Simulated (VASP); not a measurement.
# BaHg (Pm-3m) in VASP: notebook

Runs on BaHg. Level: PBE. Tasks: single point, relaxation of cell and atoms.

Everything below comes from runs of VASP 6.6.1. Logs are shortened: lines on timing, memory, paths and dates and some standing lists are left out, and cuts for length are marked.

### Step 1. The crystal as given

The structure is cubic, space group Pm-3m (No. 221). Conventional cell: a = 4.205 Å, b = 4.205 Å, c = 4.205 Å, α = 90.00°, β = 90.00°, γ = 90.00°. Ba (site symmetry m-3m) has 8 Hg at 3.64 Å as nearest neighbours. Hg (site symmetry m-3m) is surrounded by 8 Ba at 3.64 Å.

The cell comes from a database or a generator and needn't be the stable form of this composition.

### Step 2. Single point, PBE

File INCAR:

```
ALGO = Fast
EDIFF = 1E-7
ENCUT = 520
GGA = PE
ISIF = 2
ISMEAR = 1
LASPH = True
LCHARG = True
LELF = True
LREAL = False
LVHAR = True
LWAVE = False
NBANDS = 18
NELM = 80
PREC = Accurate
SIGMA = 0.05
```

File KPOINTS:

```
k-points
0
Gamma
  12 12 12
```

File POSCAR:

```
BaHg
1.0
    4.2046988867      0.0000000000      0.0000000000
    0.0000000000      4.2046988867      0.0000000000
    0.0000000000      0.0000000000      4.2046988867
Ba Hg
1 1
Direct
    0.0000000000      0.0000000000      0.0000000000
    0.5000000000      0.5000000000      0.5000000000
```

Potentials or basis: VASP PAW PBE potentials, release 64 (Ba_sv, Hg).

Run with:

```sh
> cat potpaw_PBE.64/Ba_sv/POTCAR potpaw_PBE.64/Hg/POTCAR > POTCAR
> mpirun -np 1 vasp_std > vasp.out
```

OUTCAR:

```text
EDIFF = 1E-7
   ENCUT = 520
   GGA = PE
   ISIF = 2
   ISMEAR = 1
   LASPH = True
   LREAL = False
   NELM = 80
   PREC = Accurate

 ion  position               nearest neighbor table
   1  0.000  0.000  0.000-   2 3.64   2 3.64   2 3.64   2 3.64   2 3.64   2 3.64   2 3.64   2 3.64

   2  0.500  0.500  0.500-   1 3.64   1 3.64   1 3.64   1 3.64   1 3.64   1 3.64   1 3.64   1 3.64

  LATTYP: Found a simple cubic cell.
 ALAT       =     4.2046988867

  Lattice vectors:

 A1 = (   4.2046988867,   0.0000000000,   0.0000000000)
 A2 = (   0.0000000000,   4.2046988867,   0.0000000000)
 A3 = (   0.0000000000,   0.0000000000,   4.2046988867)

Analysis of symmetry for initial positions (statically):
=====================================================================
 Subroutine PRICEL returns:
 Original cell was already a primitive cell.

 Routine SETGRP: Setting up the symmetry group for a
 simple cubic supercell.

 Subroutine GETGRP returns: Found 48 space group operations
 (whereof 48 operations were pure point group operations)
 out of a pool of 48 trial point group operations.

The static configuration has the point symmetry O_h .

Analysis of symmetry for dynamics (positions and initial velocities):
=====================================================================
 Subroutine PRICEL returns:
 Original cell was already a primitive cell.

 Routine SETGRP: Setting up the symmetry group for a
 simple cubic supercell.

 Subroutine GETGRP returns: Found 48 space group operations
 (whereof 48 operations were pure point group operations)
 out of a pool of 48 trial point group operations.

The dynamic configuration has the point symmetry O_h .

 Subroutine INISYM returns: Found 48 space group operations
 (whereof 48 operations are pure point group operations),
 and found     1 'primitive' translations

----------------------------------------------------------------------------------------

                                     Primitive cell

  volume of cell :      74.3369

  direct lattice vectors                    reciprocal lattice vectors
     4.204698887  0.000000000  0.000000000     0.237829159  0.000000000  0.000000000
     0.000000000  4.204698887  0.000000000     0.000000000  0.237829159  0.000000000
     0.000000000  0.000000000  4.204698887     0.000000000  0.000000000  0.237829159

  length of vectors
     4.204698887  4.204698887  4.204698887     0.237829159  0.237829159  0.237829159

  position of ions in fractional coordinates (direct lattice)
     0.000000000  0.000000000  0.000000000
     0.500000000  0.500000000  0.500000000

  ion indices of the primitive-cell ions
   primitive index   ion index
                 1           1
                 2           2

----------------------------------------------------------------------------------------

 KPOINTS: k-points

Automatic generation of k-mesh.
 Grid dimensions read from file:
 generate k-points for:   12   12   12

 Generating k-lattice:

  Cartesian coordinates                     Fractional coordinates (reciprocal lattice)
     0.019819097  0.000000000  0.000000000     0.083333333  0.000000000  0.000000000
     0.000000000  0.019819097  0.000000000     0.000000000  0.083333333  0.000000000
     0.000000000  0.000000000  0.019819097     0.000000000  0.000000000  0.083333333

  Length of vectors
     0.019819097  0.019819097  0.019819097

  Shift w.r.t. Gamma in fractional coordinates (k-lattice)
     0.000000000  0.000000000  0.000000000

 Subroutine IBZKPT returns following result:
 ===========================================

 Found     84 irreducible k-points:

 Following reciprocal coordinates:
            Coordinates               Weight
  0.000000  0.000000  0.000000      1.000000
  0.083333  0.000000  0.000000      6.000000
  0.166667  0.000000  0.000000      6.000000
  0.250000  0.000000  0.000000      6.000000
  0.333333  0.000000  0.000000      6.000000
  0.416667  0.000000  0.000000      6.000000
[... 16 lines left out ...]
  0.333333  0.333333  0.000000     12.000000
  0.416667  0.333333  0.000000     24.000000
 [... further k-points ...]
   k-points           NKPTS =     84   k-points in BZ     NKDIM =     84   number of bands    NBANDS=     18
   number of dos      NEDOS =    301   number of ions     NIONS =      2
   total plane-waves  NPLWV =  32768
   dimension x,y,z NGX =    32 NGY =   32 NGZ =   32
   dimension x,y,z NGXF=    64 NGYF=   64 NGZF=   64
   ions per type =               1   1
   NGX,Y,Z   is equivalent  to a cutoff of  12.65, 12.65, 12.65 a.u.
   NGXF,Y,Z  is equivalent  to a cutoff of  25.30, 25.30, 25.30 a.u.
 SYSTEM =  unknown system
   PREC   = accura    normal or accurate (medium, high low for compatibility)
   ISTART =      0    job   : 0-new  1-cont  2-samecut
   ICHARG =      2    charge: 1-file 2-atom 10-const
   ISPIN  =      1    spin polarized calculation?
   LNONCOLLINEAR =      F non collinear calculations
   LSORBIT =      F    spin-orbit coupling
   LASPH  =      T    aspherical Exc in radial PAW
   ENCUT  =  520.0 eV  38.22 Ry    6.18 a.u.   7.82  7.82  7.82*2*pi/ulx,y,z
   NELM   =     80;   NELMIN=  2; NELMDL= -5     # of ELM steps
   EDIFF  = 0.1E-06   stopping-criterion for ELM
   LREAL  =      F    real-space projection
   EDIFFG = 0.1E-05   stopping-criterion for IOM
   NSW    =      0    number of steps for IOM
   IBRION =     -1    ionic relax: 0-MD 1-quasi-New 2-CG
   NFREE  =      0    steps in history (QN), initial steepest desc. (CG)
   ISIF   =      2    stress and relaxation
   ISYM   =      2    0-nonsym 1-usesym 2-fastsym
   POTIM  = 0.5000    time-step for ionic-motion
   TEBEG  =    0.0;   TEEND  =   0.0 temperature during run
   PSTRESS=    0.0 pullay stress
   NELECT =      22.0000    total number of electrons
   NUPDOWN=      -1.0000    fix difference up-down
   EMIN   =  10.00;   EMAX   =-10.00  energy-range for DOS
   EFERMI =   0.00;   METHOD = LEGACY
   ISMEAR =     1;   SIGMA  =   0.05  broadening in eV -4-tet -1-fermi 0-gaus
   EFERMI_NEDOS =   21; number of points for ismear=-14 and -15
   IALGO  =     68    algorithm
   IMIX   =      4    mixing-type and parameters
     AMIX     =   0.40;   BMIX     =  1.00
     AMIX_MAG =   1.60;   BMIX_MAG =  1.00
  volume/ion in A,a.u.               =      37.17       250.83
  Fermi-wavevector in a.u.,A,eV,Ry     =   1.090973  2.061641 16.193966  1.190223
  Thomas-Fermi vector in A             =   2.227209
   LORBIT       =      0    0 simple, 1 ext, 2 COOP (PROOUT), +10 PAW based schemes
   GGA     = PE    functional components
   LHFCALC =     F    Hartree Fock is set to
   AEXX    =    0.0000 exact exchange contribution
   IVDW    =     0    specifies the selected vdW correction
   LEPSILON=     F    determine dielectric tensor
   LRPA    =     F    only Hartree local field effects (RPA)
 non-spin polarized calculation
 RMM-DIIS sequential band-by-band and
 Methfessel and Paxton  Order N= 1 SIGMA  =   0.05
  energy-cutoff  :      520.00
  volume of cell :       74.34
 maximum number of plane-waves:      2017
 NGX is ok and might be reduce to    32
   NGX = 15   NGY = 15   NGZ = 15

 number of electron      22.0000001 magnetization

 Free energy of the ion-electron system (eV)
  ---------------------------------------------------
  ext. energy  EPLUGINS =         0.00000000
  ---------------------------------------------------
  free energy    TOTEN  =        -3.14140782 eV

  energy without entropy =       -3.14112028  energy(sigma->0) =       -3.14131197

 E-fermi :   2.5463     XC(G=0):  -8.9884

 val. band max:        2.5435106126   @ k =   0.5000   0.5000   0.1667
 cond. band min:       2.5738991767   @ k =   0.4167   0.4167   0.0000
 fundamental gap:      0.0303885641
 Fermi energy:         2.5463014762

 k-point     1 :       0.0000    0.0000    0.0000
  band No.  band energies     occupation
      1     -25.9653      2.00000
      2     -10.9880      2.00000
      3     -10.9880      2.00000
      4     -10.9880      2.00000
      5      -4.6358      2.00000
      6      -4.6358      2.00000
[... 10 lines left out ...]
     17       7.2317      0.00000
     18       7.2330      0.00000

 k-point     2 :       0.0833    0.0000    0.0000
  band No.  band energies     occupation
      1     -25.9632      2.00000
      2     -11.0252      2.00000
      3     -10.9859      2.00000
      4     -10.9859      2.00000
      5      -4.6326      2.00000
      6      -4.6187      2.00000
[... 10 lines left out ...]
     17       7.6806      0.00000
     18       7.6822      0.00000

 k-point     3 :       0.1667    0.0000    0.0000
  band No.  band energies     occupation
      1     -25.9576      2.00000
      2     -11.1240      2.00000
      3     -10.9800      2.00000
      4     -10.9800      2.00000
      5      -4.6241      2.00000
      6      -4.5724      2.00000
[... 10 lines left out ...]
     17       8.3957      0.00000
     18       8.3960      0.00000

 k-point     4 :       0.2500    0.0000    0.0000
  band No.  band energies     occupation
      1     -25.9498      2.00000
      2     -11.2536      2.00000
      3     -10.9720      2.00000
      4     -10.9720      2.00000
      5      -4.6124      2.00000
      6      -4.5103      2.00000
[... 375 lines left out ...]
      4     -10.9272      2.00000
      5      -4.5473      2.00000
      6      -4.5316      2.00000
[... 10 lines left out ...]
     17       8.1332      0.00000
     18       9.6014      0.00000

 k-point    23 :       0.3333    0.3333    0.0000
  band No.  band energies     occupation
      1     -25.9200      2.00000
      2     -11.3206      2.00000
      3     -11.2878      2.00000
      4     -10.9256      2.00000
      5      -4.5557      2.00000
      6      -4.5358      2.00000
[... 10 lines left out ...]
     17       7.4082      0.00000
     18       9.4101      0.00000

 k-point    24 :       0.4167    0.3333    0.0000
  band No.  band energies     occupation
      1     -25.9146      2.00000
      2     -11.3830      2.00000
      3     -11.2851      2.00000
      4     -10.9162      2.00000
      5      -4.5694      2.00000
      6      -4.5430      2.00000
[... 10 lines left out ...]
     17       7.7631      0.00000
     18       9.0005      0.00000

 [... further k-points ...]

------------------------ aborting loop because EDIFF is reached ----------------------------------------

  FORCE on cell =-STRESS in cart. coord.  units (eV):
  Direction    XX          YY          ZZ          XY          YZ          ZX
  --------------------------------------------------------------------------------------
  -------------------------------------------------------------------------------------
  Total        0.1110062      0.1110062      0.1110062      0.0000000      0.0000000     -0.0000000
  in kB        2.3925069      2.3925069      2.3925069      0.0000000      0.0000000     -0.0000000
  external PRESSURE =       2.3925069 kB  Pullay stress =       0.0000000 kB

 VOLUME and BASIS-vectors are now :
 -----------------------------------------------------------------------------
  energy-cutoff  :      520.00
  volume of cell :       74.34
      direct lattice vectors                 reciprocal lattice vectors
     4.204698887  0.000000000  0.000000000     0.237829159  0.000000000  0.000000000
     0.000000000  4.204698887  0.000000000     0.000000000  0.237829159  0.000000000
     0.000000000  0.000000000  4.204698887     0.000000000  0.000000000  0.237829159

 POSITION                                       TOTAL-FORCE (eV/Angst)
 -----------------------------------------------------------------------------------
      0.00000      0.00000      0.00000         0.000000      0.000000      0.000000
      2.10235      2.10235      2.10235         0.000000      0.000000      0.000000
 -----------------------------------------------------------------------------------
    total drift:                                0.000000      0.000000     -0.000000

  FREE ENERGIE OF THE ION-ELECTRON SYSTEM (eV)
  ---------------------------------------------------
  free  energy   TOTEN  =        -3.1414078209 eV

  energy  without entropy=       -3.1411202794  energy(sigma->0) =       -3.14131197
```

Run time: 47 s. Hardware: 1 thread of Intel Xeon Platinum 8559C (Emerald Rapids), shared host; peak memory 0.26 GiB.

Results:

- Free energy: -3.1414 eV
- Pressure: 0.2 GPa
- Band gap on the k mesh: none (metal or under the smearing width)

(Part 1 of 2 ends here.)
